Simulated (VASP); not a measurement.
# CoPd3 (Pm-3m) in VASP: further runs, part 3 of 3

VASP 6.6.1.

## 5. Single point, PBEsol, collinear spin, ferromagnetic start (15.13 Å³/atom)

This run uses another cell than the first one, of 15.13 Å³/atom.

Contents of INCAR:

```
SYSTEM = CoPd3
PREC = Accurate
ENCUT = 520
EDIFF = 1E-7
ISMEAR = -1
SIGMA = 0.05
LREAL = .False.
LASPH = .True.
NELM = 150
ALGO = Normal
ISIF = 2
LWAVE = .False.
LCHARG = .False.
ISPIN = 2
MAGMOM = 0 0 0 2
LORBIT = 11
LMAXMIX = 4
GGA = PS
NBANDS = 32
```

Contents of KPOINTS:

```
Automatic mesh
0
Gamma
  7 7 7
  0 0 0
```

Contents of POSCAR:

```
CoPd3
1.0
    3.9258915682      0.0000000000      0.0000000000
    0.0000000000      3.9258915682      0.0000000000
    0.0000000000      0.0000000000      3.9258915682
Pd Co
3 1
Direct
    0.5000000000      0.5000000000      0.0000000000
    0.5000000000      0.0000000000      0.5000000000
    0.0000000000      0.5000000000      0.5000000000
    0.0000000000      0.0000000000      0.0000000000
```

Potentials or basis: VASP PAW PBE potentials, release 64 (Pd, Co).

Started as:

```bash
> cat potpaw_PBE.64/Pd/POTCAR potpaw_PBE.64/Co/POTCAR > POTCAR
> mpirun -np 1 vasp_std > vasp.out
```

OUTCAR:

```text
SYSTEM = CoPd3
   PREC = Accurate
   ENCUT = 520
   EDIFF = 1E-7
   ISMEAR = -1
   LREAL = .False.
   LASPH = .True.
   NELM = 150
   ISIF = 2
   ISPIN = 2
   LORBIT = 11
   GGA = PS

 ion  position               nearest neighbor table
   1  0.500  0.500  0.000-   2 2.78   3 2.78   4 2.78   2 2.78   3 2.78   2 2.78   4 2.78   2 2.78
                             3 2.78   4 2.78   3 2.78   4 2.78
   2  0.500  0.000  0.500-   1 2.78   3 2.78   4 2.78   1 2.78   4 2.78   1 2.78   3 2.78   1 2.78
                             3 2.78   4 2.78   4 2.78   3 2.78
   3  0.000  0.500  0.500-   1 2.78   2 2.78   4 2.78   1 2.78   4 2.78   2 2.78   4 2.78   4 2.78
                             1 2.78   2 2.78   1 2.78   2 2.78
   4  0.000  0.000  0.000-   1 2.78   2 2.78   3 2.78   2 2.78   3 2.78   1 2.78   3 2.78   3 2.78
                             1 2.78   2 2.78   2 2.78   1 2.78

  LATTYP: Found a simple cubic cell.
 ALAT       =     3.9258915682

  Lattice vectors:

 A1 = (   3.9258915682,   0.0000000000,   0.0000000000)
 A2 = (   0.0000000000,   3.9258915682,   0.0000000000)
 A3 = (   0.0000000000,   0.0000000000,   3.9258915682)

Analysis of symmetry for initial positions (statically):
=====================================================================
 Subroutine PRICEL returns:
 Original cell was already a primitive cell.

 Routine SETGRP: Setting up the symmetry group for a
 simple cubic supercell.

 Subroutine GETGRP returns: Found 48 space group operations
 (whereof 48 operations were pure point group operations)
 out of a pool of 48 trial point group operations.

The static configuration has the point symmetry O_h .

Analysis of symmetry for dynamics (positions and initial velocities):
=====================================================================
 Subroutine PRICEL returns:
 Original cell was already a primitive cell.

 Routine SETGRP: Setting up the symmetry group for a
 simple cubic supercell.

 Subroutine GETGRP returns: Found 48 space group operations
 (whereof 48 operations were pure point group operations)
 out of a pool of 48 trial point group operations.

The dynamic configuration has the point symmetry O_h .

Analysis of structural, dynamic, and magnetic symmetry:
=====================================================================
 Subroutine PRICEL returns:
 Original cell was already a primitive cell.

 Routine SETGRP: Setting up the symmetry group for a
 simple cubic supercell.

 Subroutine GETGRP returns: Found 48 space group operations
 (whereof 48 operations were pure point group operations)
 out of a pool of 48 trial point group operations.

The overall configuration has the point symmetry O_h .

 Subroutine INISYM returns: Found 48 space group operations
 (whereof 48 operations are pure point group operations),
 and found     1 'primitive' translations

----------------------------------------------------------------------------------------

                                     Primitive cell

  volume of cell :      60.5083

  direct lattice vectors                    reciprocal lattice vectors
     3.925891568  0.000000000  0.000000000     0.254719210  0.000000000  0.000000000
     0.000000000  3.925891568  0.000000000     0.000000000  0.254719210  0.000000000
     0.000000000  0.000000000  3.925891568     0.000000000  0.000000000  0.254719210

  length of vectors
     3.925891568  3.925891568  3.925891568     0.254719210  0.254719210  0.254719210

  position of ions in fractional coordinates (direct lattice)
[... 81 lines left out ...]
   NSW    =      0    number of steps for IOM
   IBRION =     -1    ionic relax: 0-MD 1-quasi-New 2-CG
   NFREE  =      0    steps in history (QN), initial steepest desc. (CG)
   ISIF   =      2    stress and relaxation
   ISYM   =      2    0-nonsym 1-usesym 2-fastsym
   POTIM  = 0.5000    time-step for ionic-motion
   TEBEG  =    0.0;   TEEND  =   0.0 temperature during run
   PSTRESS=    0.0 pullay stress
   NELECT =      39.0000    total number of electrons
   NUPDOWN=      -1.0000    fix difference up-down
   EMIN   =  10.00;   EMAX   =-10.00  energy-range for DOS
   EFERMI =   0.00;   METHOD = LEGACY
   ISMEAR =    -1;   SIGMA  =   0.05  broadening in eV -4-tet -1-fermi 0-gaus
   EFERMI_NEDOS =   21; number of points for ismear=-14 and -15
   IALGO  =     38    algorithm
   IMIX   =      4    mixing-type and parameters
     AMIX     =   0.40;   BMIX     =  1.00
     AMIX_MAG =   1.60;   BMIX_MAG =  1.00
  volume/ion in A,a.u.               =      15.13       102.08
  Fermi-wavevector in a.u.,A,eV,Ry     =   1.414137  2.672331 27.208695  1.999783
  Thomas-Fermi vector in A             =   2.535710
   LORBIT       =     11    0 simple, 1 ext, 2 COOP (PROOUT), +10 PAW based schemes
   GGA     = PS    functional components
   LHFCALC =     F    Hartree Fock is set to
   AEXX    =    0.0000 exact exchange contribution
   IVDW    =     0    specifies the selected vdW correction
   LEPSILON=     F    determine dielectric tensor
   LRPA    =     F    only Hartree local field effects (RPA)
 spin polarized calculation
  energy-cutoff  :      520.00
  volume of cell :       60.51
 maximum number of plane-waves:      1647
 NGX is ok and might be reduce to    30
   NGX = 15   NGY = 15   NGZ = 15

 number of electron      39.0000017 magnetization       3.0493199

 Free energy of the ion-electron system (eV)
  ---------------------------------------------------
  ext. energy  EPLUGINS =         0.00000000
  ---------------------------------------------------
  free energy    TOTEN  =       -25.11361395 eV

  energy without entropy =      -25.05824179  energy(sigma->0) =      -25.08592787

 E-fermi :   8.5773     XC(G=0): -12.8567

 val. band max:        8.5597111146   @ k =   0.4286   0.4286   0.1429
 cond. band min:       8.5784695384   @ k =   0.4286   0.4286   0.4286
 fundamental gap:      0.0187584239
 Fermi energy:         8.5773469115

 spin component 1

 k-point     1 :       0.0000    0.0000    0.0000
  band No.  band energies     occupation
      1       1.3147      1.00000
      2       3.1546      1.00000
      3       3.6855      1.00000
      4       3.6855      1.00000
      5       3.7590      1.00000
      6       3.7590      1.00000
[... 669 lines left out ...]
     30      25.3882      0.00000
     31      25.3882      0.00000
 Fermi energy:         8.5773469115

 spin component 2

 k-point     1 :       0.0000    0.0000    0.0000
  band No.  band energies     occupation
      1       1.3665      1.00000
      2       3.3047      1.00000
      3       4.0608      1.00000
      4       4.0608      1.00000
      5       4.1193      1.00000
      6       4.1193      1.00000
[... 669 lines left out ...]
     30      25.3765      0.00000
     31      25.3765      0.00000
 [bands above 31 left out]

------------------------ aborting loop because EDIFF is reached ----------------------------------------

  FORCE on cell =-STRESS in cart. coord.  units (eV):
  Direction    XX          YY          ZZ          XY          YZ          ZX
  --------------------------------------------------------------------------------------
  -------------------------------------------------------------------------------------
  Total       -5.9702337     -5.9702337     -5.9702337      0.0000000      0.0000000     -0.0000000
  in kB     -158.0836702   -158.0836702   -158.0836702      0.0000000      0.0000000     -0.0000000
  external PRESSURE =    -158.0836702 kB  Pullay stress =       0.0000000 kB

 VOLUME and BASIS-vectors are now :
 -----------------------------------------------------------------------------
  energy-cutoff  :      520.00
  volume of cell :       60.51
      direct lattice vectors                 reciprocal lattice vectors
     3.925891568  0.000000000  0.000000000     0.254719210  0.000000000  0.000000000
     0.000000000  3.925891568  0.000000000     0.000000000  0.254719210  0.000000000
     0.000000000  0.000000000  3.925891568     0.000000000  0.000000000  0.254719210

 POSITION                                       TOTAL-FORCE (eV/Angst)
 -----------------------------------------------------------------------------------
      1.96295      1.96295      0.00000         0.000000      0.000000      0.000000
      1.96295      0.00000      1.96295         0.000000      0.000000      0.000000
      0.00000      1.96295      1.96295         0.000000      0.000000      0.000000
      0.00000      0.00000      0.00000         0.000000      0.000000      0.000000
 -----------------------------------------------------------------------------------
    total drift:                                0.000000      0.000000     -0.000000

  FREE ENERGIE OF THE ION-ELECTRON SYSTEM (eV)
  ---------------------------------------------------
  free  energy   TOTEN  =       -25.1136139464 eV

  energy  without entropy=      -25.0582417870  energy(sigma->0) =      -25.08592787

 total charge

# of ion       s       p       d       tot
------------------------------------------
    1        0.470   0.452   8.437   9.359
    2        0.470   0.452   8.437   9.359
    3        0.470   0.452   8.437   9.359
    4        0.383   0.322   7.100   7.804
--------------------------------------------------
tot          1.791   1.676  32.412  35.880

 magnetization (x)

# of ion       s       p       d       tot
------------------------------------------
    1       -0.010  -0.027   0.364   0.326
    2       -0.010  -0.027   0.364   0.326
    3       -0.010  -0.027   0.364   0.326
    4        0.004   0.004   2.082   2.090
--------------------------------------------------
tot         -0.027  -0.078   3.174   3.069
```

OSZICAR:

```text
N       E                     dE             d eps       ncg     rms          rms(c)
DAV:   1     0.268906125991E+03    0.26891E+03   -0.17790E+04  2568   0.127E+03
DAV:   2    -0.176875070082E+02   -0.28659E+03   -0.26679E+03  2640   0.302E+02
[... 12 lines left out ...]
DAV:  15    -0.251135032241E+02    0.14634E-02   -0.34592E-03  3288   0.855E-01    0.134E-01
DAV:  16    -0.251136123822E+02   -0.10916E-03   -0.30436E-04  2912   0.128E-01    0.387E-02
DAV:  17    -0.251136107989E+02    0.15833E-05   -0.25173E-05  3368   0.537E-02    0.286E-02
DAV:  18    -0.251136131102E+02   -0.23113E-05   -0.30266E-06  3232   0.146E-02    0.162E-02
DAV:  19    -0.251136138534E+02   -0.74320E-06   -0.17415E-06  2856   0.109E-02    0.712E-03
DAV:  20    -0.251136139464E+02   -0.92963E-07   -0.70466E-07  2184   0.128E-02
   1 F= -.25113614E+02 E0= -.25085928E+02  d E =-.553722E-01  mag=     3.0494
```

stdout:

```text
POSCAR found type information on POSCAR PdCo
 POSCAR found :  2 types and       4 ions
 scaLAPACK will be used
 -----------------------------------------------------------------------------
|                                                                             |
|                                                                             |
|     You enforced a specific xc type in the INCAR file but a different       |
|     I HOPE YOU KNOW WHAT YOU ARE DOING!                                     |
|                                                                             |
 -----------------------------------------------------------------------------

 LDA part: xc-table for (Slater+PW92), standard interpolation
 POSCAR, INCAR and KPOINTS ok, starting setup
 FFT: planning ... GRIDC
 FFT: planning ... GRID_SOFT
 FFT: planning ... GRID
 WAVECAR not read
 entering main loop
```

Wall time 82 s (1 thread of Intel Xeon Platinum 8488C (Sapphire Rapids), shared host); peak memory 0.21 GiB.

What came out:

* Free energy: -25.1136 eV
* Pressure: -15.8 GPa
* Net moment: 3.05 μB per cell
* Site moments: Pd +0.33; Co +2.09 μB
* Valence electrons inside the program's atomic spheres: Pd 9.36; Co 7.80

Caveat: the cell stands under tension; the PAW data sets were made with another functional, which shifts forces and pressure a little.

## 6. Summary

| cell | gap on the mesh (eV) | pressure (GPa) | moment (μB) |
| --- | --- | --- | --- |
| a = 3.850 Å, 4 atoms | none | -7.7 | 3.01 |
| a = 3.876 Å, 4 atoms | none | -10.8 | 3.02 |
| a = 3.901 Å, 4 atoms | none | -13.5 | 3.04 |
| a = 3.926 Å, 4 atoms | none | -15.8 | 3.05 |

Alike in all rows: task single point; level PBEsol; potentials or basis VASP PAW PBE potentials, release 64 (Pd, Co); spin collinear, ferromagnetic start; k mesh 7 × 7 × 7; cutoff (eV) 520; smearing fermi-dirac 0.05 eV.

Caveats: the cell stands under tension; the PAW data sets were made with another functional, which shifts forces and pressure a little.

Total energies depend on the potentials used, so only differences within one code and one set of settings carry meaning.

The gap in the log of VASP goes by the Fermi energy; the results here count the filled bands.